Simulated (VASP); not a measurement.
# GaP: G0W0 levels extrapolated to a complete basis

GaP, F-43m (no. 216), 2 atoms in the cell. PBE, G0W0 extrapolated in the basis; PAW potentials Ga_d_GW, P_GW (PBE set).

GW scheme: G0W0; Iterations: 1; Response cutoff over orbital cutoff: 0.667; Orbital cutoffs (eV): (450 560 710); Frequency points: 48.

## Input

INCAR.step1:
```
SYSTEM = GaP
PREC = Accurate ; ENCUT = 450
ISMEAR = 0 ; SIGMA = 0.05
LASPH = .True. ; LREAL = .False.
GGA = PE ; ALGO = Normal
EDIFF = 1E-8 ; NELM = 150
LWAVE = .True. ; LCHARG = .False.
```

INCAR.step2, as INCAR.step1 but for:
```
- ALGO = Normal
- NELM = 150
+ ALGO = Exact
+ NELM = 1
+ ISTART = 1
+ NBANDS = 893
+ LOPTICS = .True.
```

INCAR.step3:
```
SYSTEM = GaP
PREC = Accurate ; ENCUT = 450
ISMEAR = 0 ; SIGMA = 0.05
LASPH = .True. ; LREAL = .False.
GGA = PE ; ALGO = EVGW0
NBANDS = 896 ; NBANDSGW = 13
ENCUTGW = 300 ; NOMEGA = 48
PRECFOCK = Fast ; ISTART = 1
LWAVE = .False. ; LCHARG = .False.
NELMGW = 1
```

INCAR.step4:
```
SYSTEM = GaP
PREC = Accurate ; ENCUT = 560
ISMEAR = 0 ; SIGMA = 0.05
LASPH = .True. ; LREAL = .False.
GGA = PE ; ALGO = Normal
EDIFF = 1E-8 ; NELM = 150
LWAVE = .True. ; LCHARG = .False.
```

INCAR.step5, as INCAR.step4 but for:
```
- ALGO = Normal
- NELM = 150
+ ALGO = Exact
+ NELM = 1
+ ISTART = 1
+ NBANDS = 1243
+ LOPTICS = .True.
```

INCAR.step6:
```
SYSTEM = GaP
PREC = Accurate ; ENCUT = 560
ISMEAR = 0 ; SIGMA = 0.05
LASPH = .True. ; LREAL = .False.
GGA = PE ; ALGO = EVGW0
NBANDS = 1244 ; NBANDSGW = 13
ENCUTGW = 373 ; NOMEGA = 48
PRECFOCK = Fast ; ISTART = 1
LWAVE = .False. ; LCHARG = .False.
NELMGW = 1
```

INCAR.step7:
```
SYSTEM = GaP
PREC = Accurate ; ENCUT = 710
ISMEAR = 0 ; SIGMA = 0.05
LASPH = .True. ; LREAL = .False.
GGA = PE ; ALGO = Normal
EDIFF = 1E-8 ; NELM = 150
LWAVE = .True. ; LCHARG = .False.
```

INCAR.step8, as INCAR.step7 but for:
```
- ALGO = Normal
- NELM = 150
+ ALGO = Exact
+ NELM = 1
+ ISTART = 1
+ NBANDS = 1807
+ LOPTICS = .True.
```

INCAR.step9:
```
SYSTEM = GaP
PREC = Accurate ; ENCUT = 710
ISMEAR = 0 ; SIGMA = 0.05
LASPH = .True. ; LREAL = .False.
GGA = PE ; ALGO = EVGW0
NBANDS = 1808 ; NBANDSGW = 13
ENCUTGW = 473 ; NOMEGA = 48
PRECFOCK = Fast ; ISTART = 1
LWAVE = .False. ; LCHARG = .False.
NELMGW = 1
```

KPOINTS:
```
k-points
0
Gamma
  2 2 2
```

POSCAR:
```
GaP
1.0
    0.0000000000      2.7252500000      2.7252500000
    2.7252500000      0.0000000000      2.7252500000
    2.7252500000      2.7252500000      0.0000000000
Ga P
1 1
Direct
    0.0000000000      0.0000000000      0.0000000000
    0.7500000000      0.7500000000      0.7500000000
```

Commands (each step's output is kept before the next begins):
```
cat potpaw_PBE.64/Ga_d_GW/POTCAR potpaw_PBE.64/P_GW/POTCAR > POTCAR
cp INCAR.step1 INCAR
mpirun -np 4 vasp_std > vasp.out
cp INCAR.step2 INCAR
mpirun -np 4 vasp_std > vasp.out
cp INCAR.step3 INCAR
mpirun -np 4 vasp_std > vasp.out
rm WAVECAR CHG WAVEDER
cp INCAR.step4 INCAR
mpirun -np 4 vasp_std > vasp.out
cp INCAR.step5 INCAR
mpirun -np 4 vasp_std > vasp.out
cp INCAR.step6 INCAR
mpirun -np 4 vasp_std > vasp.out
rm WAVECAR CHG WAVEDER
cp INCAR.step7 INCAR
mpirun -np 4 vasp_std > vasp.out
cp INCAR.step8 INCAR
mpirun -np 4 vasp_std > vasp.out
cp INCAR.step9 INCAR
mpirun -np 4 vasp_std > vasp.out
```

## Result

- Gap on the mesh, extrapolated (eV): 1.95
- Gap at the zone centre, extrapolated (eV): 2.61
- Shift of the valence top, extrapolated (eV): -0.88
- Shift of the conduction bottom, extrapolated (eV): -0.39
- Largest miss of the line in the mesh gap (eV): 0.009

Levels against the basis:

| orbital cutoff (eV) | plane waves | bands | gap (eV) | gap at the zone centre (eV) | shift of the valence top (eV) | shift of the conduction bottom (eV) |
|---|---|---|---|---|---|---|
| 450 | 893 | 896 | 1.932 | 2.662 | -0.821 | -0.352 |
| 560 | 1243 | 1244 | 1.951 | 2.659 | -0.852 | -0.363 |
| 710 | 1807 | 1808 | 1.940 | 2.632 | -0.848 | -0.370 |

Limits: only the basis is extrapolated, not the 2 × 2 × 2 mesh; the dielectric constant, 61, is that of the 2 × 2 × 2 mesh and far above the crystal's own.

VASP 6.6.1 took 186 s on 4 cores (Intel Xeon 6975P-C (Granite Rapids)), a shared host.
